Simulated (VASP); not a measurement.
# Ca3PbO (P4/mmm) in VASP: single point with PBEsol

Aim: the single point of Ca3PbO with PBEsol.

Program: VASP 6.6.1. These are calculated values, not measurements. Logs are shortened: lines on timing, memory, paths and dates and some standing lists are left out, and cuts for length are marked.

**1. The cell of the first run**

It takes space group P4/mmm (No. 123, tetragonal). The conventional cell has a = 4.992 Å, b = 4.992 Å, c = 4.702 Å, α = 90.00°, β = 90.00°, γ = 90.00°. Within 3.6 Å of Ca (site symmetry mmm) lie 2 O at 2.50 Å and 8 Ca at 3.43 to 3.53 Å and 4 Pb at 3.43 Å. Within 3.1 Å of Ca (site symmetry 4/mmm) lie 2 O at 2.35 Å. Pb (site symmetry 4/mmm) has 12 Ca at 3.43 to 3.53 Å and 8 O at 4.24 Å within 4.5 Å. Within 3.1 Å of O (site symmetry 4/mmm) lie 6 Ca at 2.35 to 2.50 Å.

**2. Single point, PBEsol (strain +0.030 along x and y, -0.030 along z)**

The input, INCAR:

```
SYSTEM = Ca3PbO
PREC = Accurate
ENCUT = 520
EDIFF = 1E-6
ISMEAR = 0
SIGMA = 0.15
LREAL = .FALSE.
LASPH = .TRUE.
NELM = 100
ALGO = Normal
ISIF = 2
LWAVE = .FALSE.
LCHARG = .FALSE.
GGA = PS
NBANDS = 33
```

The input, KPOINTS:

```
regular mesh
0
G
  10 10 10
  0 0 0
```

The input, POSCAR:

```
Ca3PbO
1.0
    4.9924100000      0.0000000000      0.0000000000
    0.0000000000      4.9924100000      0.0000000000
    0.0000000000      0.0000000000      4.7015900000
Ca Pb O
3 1 1
Direct
    0.0000000000      0.5000000000      0.5000000000
    0.5000000000      0.0000000000      0.5000000000
    0.5000000000      0.5000000000      0.0000000000
    0.0000000000      0.0000000000      0.0000000000
    0.5000000000      0.5000000000      0.5000000000
```

Potentials or basis: VASP PAW PBE potentials, release 64 (Ca_sv, Pb_d, O).

Command:

```sh
$ cat potpaw_PBE.64/Ca_sv/POTCAR potpaw_PBE.64/Pb_d/POTCAR potpaw_PBE.64/O/POTCAR > POTCAR
$ mpirun -np 1 vasp_std > vasp.out
```

OUTCAR:

```text
SYSTEM = Ca3PbO
   PREC = Accurate
   ENCUT = 520
   EDIFF = 1E-6
   ISMEAR = 0
   LREAL = .FALSE.
   LASPH = .TRUE.
   NELM = 100
   ISIF = 2
   GGA = PS

 ion  position               nearest neighbor table
   1  0.000  0.500  0.500-   5 2.50   5 2.50   4 3.43   4 3.43   4 3.43   4 3.43
   2  0.500  0.000  0.500-   5 2.50   5 2.50   4 3.43   4 3.43   4 3.43   4 3.43
   3  0.500  0.500  0.000-   5 2.35   5 2.35   4 3.53   4 3.53   4 3.53   4 3.53
   4  0.000  0.000  0.000-   1 3.43   2 3.43   1 3.43   2 3.43   1 3.43   1 3.43   2 3.43   2 3.43
                             3 3.53   3 3.53   3 3.53   3 3.53
   5  0.500  0.500  0.500-   3 2.35   3 2.35   1 2.50   2 2.50   2 2.50   1 2.50

  LATTYP: Found a simple tetragonal cell.
 ALAT       =     4.9924100000
 C/A-ratio  =     0.9417475728

  Lattice vectors:

 A1 = (   4.9924100000,   0.0000000000,   0.0000000000)
 A2 = (   0.0000000000,   4.9924100000,   0.0000000000)
 A3 = (   0.0000000000,   0.0000000000,   4.7015900000)

Analysis of symmetry for initial positions (statically):
=====================================================================
 Subroutine PRICEL returns:
 Original cell was already a primitive cell.

 Routine SETGRP: Setting up the symmetry group for a
 simple tetragonal supercell.

 Subroutine GETGRP returns: Found 16 space group operations
 (whereof 16 operations were pure point group operations)
 out of a pool of 16 trial point group operations.

The static configuration has the point symmetry D_4h.

Analysis of symmetry for dynamics (positions and initial velocities):
=====================================================================
 Subroutine PRICEL returns:
 Original cell was already a primitive cell.

 Routine SETGRP: Setting up the symmetry group for a
 simple tetragonal supercell.

 Subroutine GETGRP returns: Found 16 space group operations
 (whereof 16 operations were pure point group operations)
 out of a pool of 16 trial point group operations.

The dynamic configuration has the point symmetry D_4h.

 Subroutine INISYM returns: Found 16 space group operations
 (whereof 16 operations are pure point group operations),
 and found     1 'primitive' translations

----------------------------------------------------------------------------------------

                                     Primitive cell

  volume of cell :     117.1832

  direct lattice vectors                    reciprocal lattice vectors
     4.992410000  0.000000000  0.000000000     0.200304062  0.000000000  0.000000000
     0.000000000  4.992410000  0.000000000     0.000000000  0.200304062  0.000000000
     0.000000000  0.000000000  4.701590000     0.000000000  0.000000000  0.212694004

  length of vectors
     4.992410000  4.992410000  4.701590000     0.200304062  0.200304062  0.212694004

  position of ions in fractional coordinates (direct lattice)
     0.000000000  0.500000000  0.500000000
     0.500000000  0.000000000  0.500000000
     0.500000000  0.500000000  0.000000000
     0.000000000  0.000000000  0.000000000
     0.500000000  0.500000000  0.500000000

  ion indices of the primitive-cell ions
   primitive index   ion index
                 1           1
                 2           2
                 3           3
                 4           4
                 5           5

----------------------------------------------------------------------------------------

 KPOINTS: regular mesh

Automatic generation of k-mesh.
 Grid dimensions read from file:
 generate k-points for:   10   10   10

 Generating k-lattice:

  Cartesian coordinates                     Fractional coordinates (reciprocal lattice)
     0.020030406  0.000000000  0.000000000     0.100000000  0.000000000  0.000000000
     0.000000000  0.020030406  0.000000000     0.000000000  0.100000000  0.000000000
     0.000000000  0.000000000  0.021269400     0.000000000  0.000000000  0.100000000

  Length of vectors
     0.020030406  0.020030406  0.021269400

  Shift w.r.t. Gamma in fractional coordinates (k-lattice)
     0.000000000  0.000000000  0.000000000

 Subroutine IBZKPT returns following result:
 ===========================================

 Found    126 irreducible k-points:

 Following reciprocal coordinates:
            Coordinates               Weight
  0.000000  0.000000  0.000000      1.000000
  0.100000  0.000000  0.000000      4.000000
  0.200000  0.000000  0.000000      4.000000
  0.300000  0.000000  0.000000      4.000000
  0.400000  0.000000  0.000000      4.000000
  0.500000  0.000000  0.000000      2.000000
[... 16 lines left out ...]
  0.100000  0.000000  0.100000      8.000000
  0.200000  0.000000  0.100000      8.000000
 [... further k-points ...]
   k-points           NKPTS =    126   k-points in BZ     NKDIM =    126   number of bands    NBANDS=     33
   number of dos      NEDOS =    301   number of ions     NIONS =      5
   total plane-waves  NPLWV =  57600
   dimension x,y,z NGX =    40 NGY =   40 NGZ =   36
   dimension x,y,z NGXF=    80 NGYF=   80 NGZF=   72
   ions per type =               3   1   1
   NGX,Y,Z   is equivalent  to a cutoff of  13.32, 13.32, 12.73 a.u.
   NGXF,Y,Z  is equivalent  to a cutoff of  26.64, 26.64, 25.46 a.u.
 SYSTEM =  Ca3PbO
   PREC   = accura    normal or accurate (medium, high low for compatibility)
   ISTART =      0    job   : 0-new  1-cont  2-samecut
   ICHARG =      2    charge: 1-file 2-atom 10-const
   ISPIN  =      1    spin polarized calculation?
   LNONCOLLINEAR =      F non collinear calculations
   LSORBIT =      F    spin-orbit coupling
   LASPH  =      T    aspherical Exc in radial PAW
   ENCUT  =  520.0 eV  38.22 Ry    6.18 a.u.   9.28  9.28  8.74*2*pi/ulx,y,z
   NELM   =    100;   NELMIN=  2; NELMDL= -5     # of ELM steps
   EDIFF  = 0.1E-05   stopping-criterion for ELM
   LREAL  =      F    real-space projection
[... 7 lines left out ...]
   TEBEG  =    0.0;   TEEND  =   0.0 temperature during run
   PSTRESS=    0.0 pullay stress
   NELECT =      50.0000    total number of electrons
   NUPDOWN=      -1.0000    fix difference up-down
   EMIN   =  10.00;   EMAX   =-10.00  energy-range for DOS
   EFERMI =   0.00;   METHOD = LEGACY
   ISMEAR =     0;   SIGMA  =   0.15  broadening in eV -4-tet -1-fermi 0-gaus
   EFERMI_NEDOS =   21; number of points for ismear=-14 and -15
   IALGO  =     38    algorithm
   IMIX   =      4    mixing-type and parameters
     AMIX     =   0.40;   BMIX     =  1.00
     AMIX_MAG =   1.60;   BMIX_MAG =  1.00
  volume/ion in A,a.u.               =      23.44       158.16
  Fermi-wavevector in a.u.,A,eV,Ry     =   1.232470  2.329031 20.667015  1.518983
  Thomas-Fermi vector in A             =   2.367239
   LORBIT       =      0    0 simple, 1 ext, 2 COOP (PROOUT), +10 PAW based schemes
   GGA     = PS    functional components
   LHFCALC =     F    Hartree Fock is set to
   AEXX    =    0.0000 exact exchange contribution
   IVDW    =     0    specifies the selected vdW correction
   LEPSILON=     F    determine dielectric tensor
   LRPA    =     F    only Hartree local field effects (RPA)
 non-spin polarized calculation
 Gauss-broadening in eV      SIGMA  =   0.15
  energy-cutoff  :      520.00
  volume of cell :      117.18
 maximum number of plane-waves:      3189
 NGX is ok and might be reduce to    40
   NGX = 19   NGY = 19   NGZ = 17

 number of electron      49.9999992 magnetization

 Free energy of the ion-electron system (eV)
  ---------------------------------------------------
  ext. energy  EPLUGINS =         0.00000000
  ---------------------------------------------------
  free energy    TOTEN  =       -23.63295674 eV

  energy without entropy =      -23.63092629  energy(sigma->0) =      -23.63194152

 E-fermi :   4.9673     XC(G=0):  -9.7440

 val. band max:        4.9615615686   @ k =   0.0000   0.0000   0.0000
 cond. band min:       4.9784149267   @ k =   0.1000   0.1000   0.0000
 fundamental gap:      0.0168533582
 Fermi energy:         4.9672839187

 k-point     1 :       0.0000    0.0000    0.0000
  band No.  band energies     occupation
      1     -36.4015      2.00000
      2     -36.3516      2.00000
      3     -36.2520      2.00000
      4     -17.6699      2.00000
      5     -17.6699      2.00000
      6     -17.6437      2.00000
[... 25 lines left out ...]
     32       8.3756      0.00000
     33       8.3765      0.00000

 k-point     2 :       0.1000    0.0000    0.0000
  band No.  band energies     occupation
      1     -36.4001      2.00000
      2     -36.3525      2.00000
      3     -36.2525      2.00000
      4     -17.6680      2.00000
      5     -17.6660      2.00000
      6     -17.6392      2.00000
[... 25 lines left out ...]
     32       8.3158      0.00000
     33       8.4575      0.00000

 k-point     3 :       0.2000    0.0000    0.0000
  band No.  band energies     occupation
      1     -36.3961      2.00000
      2     -36.3553      2.00000
      3     -36.2535      2.00000
      4     -17.6617      2.00000
      5     -17.6549      2.00000
      6     -17.6267      2.00000
[... 25 lines left out ...]
     32       8.1575      0.00000
     33       8.6964      0.00000

 k-point     4 :       0.3000    0.0000    0.0000
  band No.  band energies     occupation
      1     -36.3900      2.00000
      2     -36.3599      2.00000
      3     -36.2549      2.00000
      4     -17.6504      2.00000
      5     -17.6394      2.00000
      6     -17.6088      2.00000
[... 673 lines left out ...]
     32       8.4294      0.00000
     33       8.4862      0.00000

 k-point    23 :       0.1000    0.0000    0.1000
  band No.  band energies     occupation
      1     -36.3991      2.00000
      2     -36.3525      2.00000
      3     -36.2533      2.00000
      4     -17.6731      2.00000
      5     -17.6605      2.00000
      6     -17.6306      2.00000
[... 25 lines left out ...]
     32       8.3480      0.00000
     33       8.5154      0.00000

 k-point    24 :       0.2000    0.0000    0.1000
  band No.  band energies     occupation
      1     -36.3952      2.00000
      2     -36.3553      2.00000
      3     -36.2543      2.00000
      4     -17.6821      2.00000
      5     -17.6493      2.00000
      6     -17.6077      2.00000
[... 25 lines left out ...]
     32       8.1921      0.00000
     33       8.7220      0.00000

 [... further k-points ...]

------------------------ aborting loop because EDIFF is reached ----------------------------------------

  FORCE on cell =-STRESS in cart. coord.  units (eV):
  Direction    XX          YY          ZZ          XY          YZ          ZX
  --------------------------------------------------------------------------------------
  -------------------------------------------------------------------------------------
  Total       -2.8914182     -2.8914182      0.2105225      0.0000000     -0.0000000     -0.0000000
  in kB      -39.5326792    -39.5326792      2.8783521      0.0000000     -0.0000000     -0.0000000
  external PRESSURE =     -25.3956688 kB  Pullay stress =       0.0000000 kB

 VOLUME and BASIS-vectors are now :
 -----------------------------------------------------------------------------
  energy-cutoff  :      520.00
  volume of cell :      117.18
      direct lattice vectors                 reciprocal lattice vectors
     4.992410000  0.000000000  0.000000000     0.200304062  0.000000000  0.000000000
     0.000000000  4.992410000  0.000000000     0.000000000  0.200304062  0.000000000
     0.000000000  0.000000000  4.701590000     0.000000000  0.000000000  0.212694004

 POSITION                                       TOTAL-FORCE (eV/Angst)
 -----------------------------------------------------------------------------------
      0.00000      2.49620      2.35080         0.000000      0.000000      0.000000
      2.49620      0.00000      2.35080         0.000000      0.000000      0.000000
      2.49620      2.49620      0.00000         0.000000      0.000000      0.000000
      0.00000      0.00000      0.00000         0.000000      0.000000      0.000000
      2.49620      2.49620      2.35080         0.000000      0.000000      0.000000
 -----------------------------------------------------------------------------------
    total drift:                               -0.000000      0.000000     -0.000000

  FREE ENERGIE OF THE ION-ELECTRON SYSTEM (eV)
  ---------------------------------------------------
  free  energy   TOTEN  =       -23.6329567447 eV

  energy  without entropy=      -23.6309262890  energy(sigma->0) =      -23.63194152
```

Run time: 13 min. Hardware: 1 thread of Intel Xeon 8259CL, shared host; peak memory 0.56 GiB.

What came out:

| Item | Value |
| --- | --- |
| Free energy | -23.6330 eV |
| Pressure | -2.5 GPa |
| Band gap on the k mesh | zero (bands 25 and 26 overlap by 0.10 eV) |

Caveat: the cell differs from its parent crystal (strain +0.030 along x and y, -0.030 along z); semilocal functionals underestimate gaps, and a narrow one can read as zero; the PAW data sets were made with another functional, which shifts forces and pressure a little; spin-orbit coupling is left out, which moves the levels of the heavy elements.
